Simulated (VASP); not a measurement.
# NbMoW in VASP: further runs, part 2 of 2

VASP 6.6.1. The steps go on from the part before.

## (3) Single point, PBEsol (atoms moved at random)

The input, INCAR:

```
PREC = Accurate
ENCUT = 500
EDIFF = 1E-6
ISMEAR = -1
SIGMA = 0.05
LREAL = False
LASPH = True
NELM = 120
ALGO = Normal
ISIF = 2
LWAVE = False
LCHARG = True
GGA = PS
LELF = True
LVHAR = True
NBANDS = 28
GGA_COMPAT = False
```

The input, KPOINTS:

```
Automatic mesh
0
Gamma
  10 10 10
```

The input, POSCAR:

```
NbMoW
1.0
    0.0000000000      2.2731620400      6.8081709800
    1.6042832100      0.0000000000      6.8081709800
    1.6042832100      2.2731620400      0.0000000000
W Mo Nb
1 1 1
Direct
    0.6495850000      0.6794740000      0.3290540000
   -0.0017290000      0.0141290000      0.9870700000
    0.3289200000      0.3377040000      0.6735620000
```

Potentials or basis: VASP PAW PBE potentials, release 64 (W_sv, Mo_sv, Nb_sv).

On the command line:

```sh
$ cat potpaw_PBE.64/W_sv/POTCAR potpaw_PBE.64/Mo_sv/POTCAR potpaw_PBE.64/Nb_sv/POTCAR > POTCAR
$ mpirun -np 1 vasp_std > vasp.out
```

OUTCAR:

```text
PREC = Accurate
   ENCUT = 500
   EDIFF = 1E-6
   ISMEAR = -1
   LREAL = False
   LASPH = True
   NELM = 120
   ISIF = 2
   GGA = PS

 ion  position               nearest neighbor table
   1  0.650  0.679  0.329-   2 2.68   2 2.69   3 2.80   3 2.81   2 3.12   2 3.14   3 3.19
   2  0.998  0.014  0.987-   1 2.68   1 2.69   3 2.84   3 2.86   1 3.12   1 3.14   3 3.25
   3  0.329  0.338  0.674-   1 2.80   1 2.81   2 2.84   2 2.86   1 3.19   2 3.25

  LATTYP: Found a face centered orthorhombic cell.
 ALAT       =     3.2085664200
 B/A-ratio  =     1.4169331361
 C/A-ratio  =     4.2437463271

  Lattice vectors:

 A1 = (   0.0000000000,   2.2731620400,   6.8081709800)
 A2 = (   1.6042832100,   0.0000000000,   6.8081709800)
 A3 = (   1.6042832100,   2.2731620400,   0.0000000000)

Analysis of symmetry for initial positions (statically):
=====================================================================
 Subroutine PRICEL returns:
 Original cell was already a primitive cell.

 Routine SETGRP: Setting up the symmetry group for a
 face centered orthorhombic supercell.

 Subroutine GETGRP returns: Found  1 space group operations
 (whereof  1 operations were pure point group operations)
 out of a pool of  8 trial point group operations.

The static configuration has the point symmetry C_1 .

Analysis of symmetry for dynamics (positions and initial velocities):
=====================================================================
 Subroutine PRICEL returns:
 Original cell was already a primitive cell.

 Routine SETGRP: Setting up the symmetry group for a
 face centered orthorhombic supercell.

 Subroutine GETGRP returns: Found  1 space group operations
 (whereof  1 operations were pure point group operations)
 out of a pool of  8 trial point group operations.

The dynamic configuration has the point symmetry C_1 .

 Subroutine INISYM returns: Found  1 space group operations
 (whereof  1 operations are pure point group operations),
 and found     1 'primitive' translations

----------------------------------------------------------------------------------------

                                     Primitive cell

  volume of cell :      49.6560

  direct lattice vectors                    reciprocal lattice vectors
     0.000000000  2.273162040  6.808170980    -0.311665669  0.219957923  0.073441164
     1.604283210  0.000000000  6.808170980     0.311665669 -0.219957923  0.073441164
     1.604283210  2.273162040  0.000000000     0.311665669  0.219957923 -0.073441164

  length of vectors
     7.177635945  6.994634852  2.782263517     0.388472112  0.388472112  0.388472112

  position of ions in fractional coordinates (direct lattice)
     0.649585000  0.679474000  0.329054000
     0.998271000  0.014129000  0.987070000
     0.328920000  0.337704000  0.673562000

  ion indices of the primitive-cell ions
   primitive index   ion index
                 1           1
                 2           2
                 3           3

----------------------------------------------------------------------------------------

 KPOINTS: Automatic mesh

Automatic generation of k-mesh.
 Grid dimensions read from file:
 generate k-points for:   10   10   10

 Generating k-lattice:

  Cartesian coordinates                     Fractional coordinates (reciprocal lattice)
    -0.031166567  0.021995792  0.007344116     0.100000000  0.000000000 -0.000000000
     0.031166567 -0.021995792  0.007344116     0.000000000  0.100000000  0.000000000
     0.031166567  0.021995792 -0.007344116    -0.000000000  0.000000000  0.100000000

  Length of vectors
     0.038847211  0.038847211  0.038847211

  Shift w.r.t. Gamma in fractional coordinates (k-lattice)
     0.000000000  0.000000000  0.000000000

 Subroutine IBZKPT returns following result:
 ===========================================

 Found    504 irreducible k-points:

 Following reciprocal coordinates:
            Coordinates               Weight
  0.000000  0.000000  0.000000      1.000000
  0.100000  0.000000 -0.000000      2.000000
 -0.100000 -0.100000 -0.100000      2.000000
 -0.000000  0.000000  0.100000      2.000000
  0.000000  0.100000  0.000000      2.000000
  0.200000  0.000000 -0.000000      2.000000
[... 16 lines left out ...]
  0.200000  0.100000 -0.000000      2.000000
 -0.200000 -0.200000 -0.100000      2.000000
 [... further k-points ...]
   k-points           NKPTS =    504   k-points in BZ     NKDIM =    504   number of bands    NBANDS=     28
   number of dos      NEDOS =    301   number of ions     NIONS =      3
   total plane-waves  NPLWV =  58320
   dimension x,y,z NGX =    54 NGY =   54 NGZ =   20
   dimension x,y,z NGXF=   108 NGYF=  108 NGZF=   40
   ions per type =               1   1   1
   NGX,Y,Z   is equivalent  to a cutoff of  12.51, 12.83, 11.95 a.u.
   NGXF,Y,Z  is equivalent  to a cutoff of  25.01, 25.67, 23.90 a.u.
 SYSTEM =  unknown system
   PREC   = accura    normal or accurate (medium, high low for compatibility)
   ISTART =      0    job   : 0-new  1-cont  2-samecut
   ICHARG =      2    charge: 1-file 2-atom 10-const
   ISPIN  =      1    spin polarized calculation?
   LNONCOLLINEAR =      F non collinear calculations
   LSORBIT =      F    spin-orbit coupling
   LASPH  =      T    aspherical Exc in radial PAW
   ENCUT  =  500.0 eV  36.75 Ry    6.06 a.u.  13.09 12.75  5.07*2*pi/ulx,y,z
   NELM   =    120;   NELMIN=  2; NELMDL= -5     # of ELM steps
   EDIFF  = 0.1E-05   stopping-criterion for ELM
   LREAL  =      F    real-space projection
[... 7 lines left out ...]
   TEBEG  =    0.0;   TEEND  =   0.0 temperature during run
   PSTRESS=    0.0 pullay stress
   NELECT =      41.0000    total number of electrons
   NUPDOWN=      -1.0000    fix difference up-down
   EMIN   =  10.00;   EMAX   =-10.00  energy-range for DOS
   EFERMI =   0.00;   METHOD = LEGACY
   ISMEAR =    -1;   SIGMA  =   0.05  broadening in eV -4-tet -1-fermi 0-gaus
   EFERMI_NEDOS =   21; number of points for ismear=-14 and -15
   IALGO  =     38    algorithm
   IMIX   =      4    mixing-type and parameters
     AMIX     =   0.40;   BMIX     =  1.00
     AMIX_MAG =   1.60;   BMIX_MAG =  1.00
  volume/ion in A,a.u.               =      16.55       111.70
  Fermi-wavevector in a.u.,A,eV,Ry     =   1.535838  2.902314 32.093412  2.358799
  Thomas-Fermi vector in A             =   2.642571
   LORBIT       =      0    0 simple, 1 ext, 2 COOP (PROOUT), +10 PAW based schemes
   GGA     = PS    functional components
   LHFCALC =     F    Hartree Fock is set to
   AEXX    =    0.0000 exact exchange contribution
   IVDW    =     0    specifies the selected vdW correction
   LEPSILON=     F    determine dielectric tensor
   LRPA    =     F    only Hartree local field effects (RPA)
 non-spin polarized calculation
  energy-cutoff  :      500.00
  volume of cell :       49.66
 maximum number of plane-waves:      1280
 NGX is ok and might be reduce to    54
   NGX = 27   NGY = 25   NGZ = 11

 number of electron      41.0000003 magnetization

 Free energy of the ion-electron system (eV)
  ---------------------------------------------------
  ext. energy  EPLUGINS =         0.00000000
  ---------------------------------------------------
  free energy    TOTEN  =       -36.70547516 eV

  energy without entropy =      -36.69292474  energy(sigma->0) =      -36.69919995

 E-fermi :  11.2926     XC(G=0): -13.2625

 val. band max:       11.2916365468   @ k =  -0.3000  -0.2000   0.4000
 cond. band min:      11.2938043892   @ k =   0.3000   0.2000   0.1000
 fundamental gap:      0.0021678424
 Fermi energy:        11.2926307173

 k-point     1 :       0.0000    0.0000    0.0000
  band No.  band energies     occupation
      1     -62.3738      2.00000
      2     -49.3769      2.00000
      3     -42.9804      2.00000
      4     -26.6687      2.00000
      5     -26.2760      2.00000
      6     -26.0683      2.00000
[... 20 lines left out ...]
     27      14.4834      0.00000
     28      14.6733      0.00000
[... 683 lines left out ...]
 k-point    24 :      -0.2000   -0.2000   -0.1000
  band No.  band energies     occupation
      1     -62.3684      2.00000
      2     -49.3667      2.00000
      3     -42.9644      2.00000
      4     -26.6586      2.00000
      5     -26.3250      2.00000
      6     -26.1072      2.00000
[... 20 lines left out ...]
     27      14.4865      0.00000
     28      14.5640      0.00000

 [... further k-points ...]

------------------------ aborting loop because EDIFF is reached ----------------------------------------

  FORCE on cell =-STRESS in cart. coord.  units (eV):
  Direction    XX          YY          ZZ          XY          YZ          ZX
  --------------------------------------------------------------------------------------
  -------------------------------------------------------------------------------------
  Total       -2.0709205     -2.0227052     -1.9610086     -0.0018520      0.0178508     -0.0246182
  in kB      -66.8193300    -65.2636409    -63.2729655     -0.0597543      0.5759662     -0.7943192
  external PRESSURE =     -65.1186455 kB  Pullay stress =       0.0000000 kB

 VOLUME and BASIS-vectors are now :
 -----------------------------------------------------------------------------
  energy-cutoff  :      500.00
  volume of cell :       49.66
      direct lattice vectors                 reciprocal lattice vectors
     0.000000000  2.273162040  6.808170980    -0.311665669  0.219957923  0.073441164
     1.604283210  0.000000000  6.808170980     0.311665669 -0.219957923  0.073441164
     1.604283210  2.273162040  0.000000000     0.311665669  0.219957923 -0.073441164

 POSITION                                       TOTAL-FORCE (eV/Angst)
 -----------------------------------------------------------------------------------
      1.61796      2.22461      9.04846        -0.023326      0.237764      0.189834
      1.60621      4.51300      6.89259         0.071345      0.031200     -0.551262
      1.62236      2.27880      4.53849        -0.048020     -0.268964      0.361428
 -----------------------------------------------------------------------------------
    total drift:                               -0.000073     -0.000031     -0.000208

  FREE ENERGIE OF THE ION-ELECTRON SYSTEM (eV)
  ---------------------------------------------------
  free  energy   TOTEN  =       -36.7054751551 eV

  energy  without entropy=      -36.6929247427  energy(sigma->0) =      -36.69919995
```

stdout:

```text
POSCAR found type information on POSCAR W MoNb
 POSCAR found :  3 types and       3 ions
 scaLAPACK will be used
 -----------------------------------------------------------------------------
|                                                                             |
|                                                                             |
|     You enforced a specific xc type in the INCAR file but a different       |
|     I HOPE YOU KNOW WHAT YOU ARE DOING!                                     |
|                                                                             |
 -----------------------------------------------------------------------------

 LDA part: xc-table for (Slater+PW92), standard interpolation
 POSCAR, INCAR and KPOINTS ok, starting setup
 FFT: planning ... GRIDC
 FFT: planning ... GRID_SOFT
 FFT: planning ... GRID
 WAVECAR not read
 entering main loop
```

Run time: 32 min. Hardware: 1 thread of Oxide Virtual Turin-like, shared host; peak memory 0.74 GiB.

Results:

```
Free energy            : -36.7055 eV
Pressure               : -6.5 GPa
Largest force          : 0.557 eV/Å
Band gap on the k mesh : zero (an odd number of electrons rules out a gap without spin polarisation)
```

Forces on the atoms (eV/Å):
```
W   -0.023  0.238  0.190
Mo   0.071  0.031 -0.551
Nb  -0.048 -0.269  0.361
```

Stress tensor (GPa, compression positive):
```
-6.68 -0.01 -0.08
-0.01 -6.53  0.06
-0.08  0.06 -6.33
```

Levels at points of the mesh, in eV from the Fermi level:
| k point | band 17 | band 18 | band 19 | band 20 | band 21 | band 22 | band 23 | band 24 | band 25 | band 26 |
| --- | --- | --- | --- | --- | --- | --- | --- | --- | --- | --- |
| (0.00, 0.00, 0.00) | -1.83 | -0.69 | -0.66 | -0.49 | -0.36 | -0.05 | 1.86 | 2.02 | 2.40 | 2.80 |
| (0.50, 0.00, 0.00) | -2.58 | -2.01 | -0.63 | -0.34 | 1.72 | 1.84 | 2.26 | 2.65 | 3.28 | 3.53 |
| (0.50, 0.50, 0.50) | -2.58 | -2.02 | -0.65 | -0.32 | 1.72 | 1.86 | 2.26 | 2.63 | 3.29 | 3.52 |
| (0.00, 0.00, 0.50) | -2.52 | -2.06 | -0.59 | -0.39 | 1.69 | 1.84 | 2.30 | 2.77 | 3.11 | 3.57 |
| (0.00, 0.50, 0.00) | -2.53 | -2.07 | -0.60 | -0.37 | 1.69 | 1.85 | 2.29 | 2.75 | 3.12 | 3.57 |
| (0.50, 0.50, 0.00) | -1.32 | -0.89 | -0.75 | -0.59 | -0.02 | 1.27 | 1.45 | 1.81 | 1.99 | 2.09 |
| (0.50, 0.00, 0.50) | -3.49 | -2.72 | 1.68 | 1.69 | 1.83 | 2.22 | 2.43 | 2.87 | 3.36 | 4.32 |
| (0.00, 0.50, 0.50) | -1.96 | -1.40 | -1.04 | -0.86 | 0.89 | 1.29 | 4.31 | 5.12 | 5.19 | 5.73 |

Caveat: the cell differs from its parent crystal (atoms moved at random); the cell stands under tension; the PAW data sets were made with another functional, which shifts forces and pressure a little; spin-orbit coupling is left out, which moves the levels of the heavy elements.
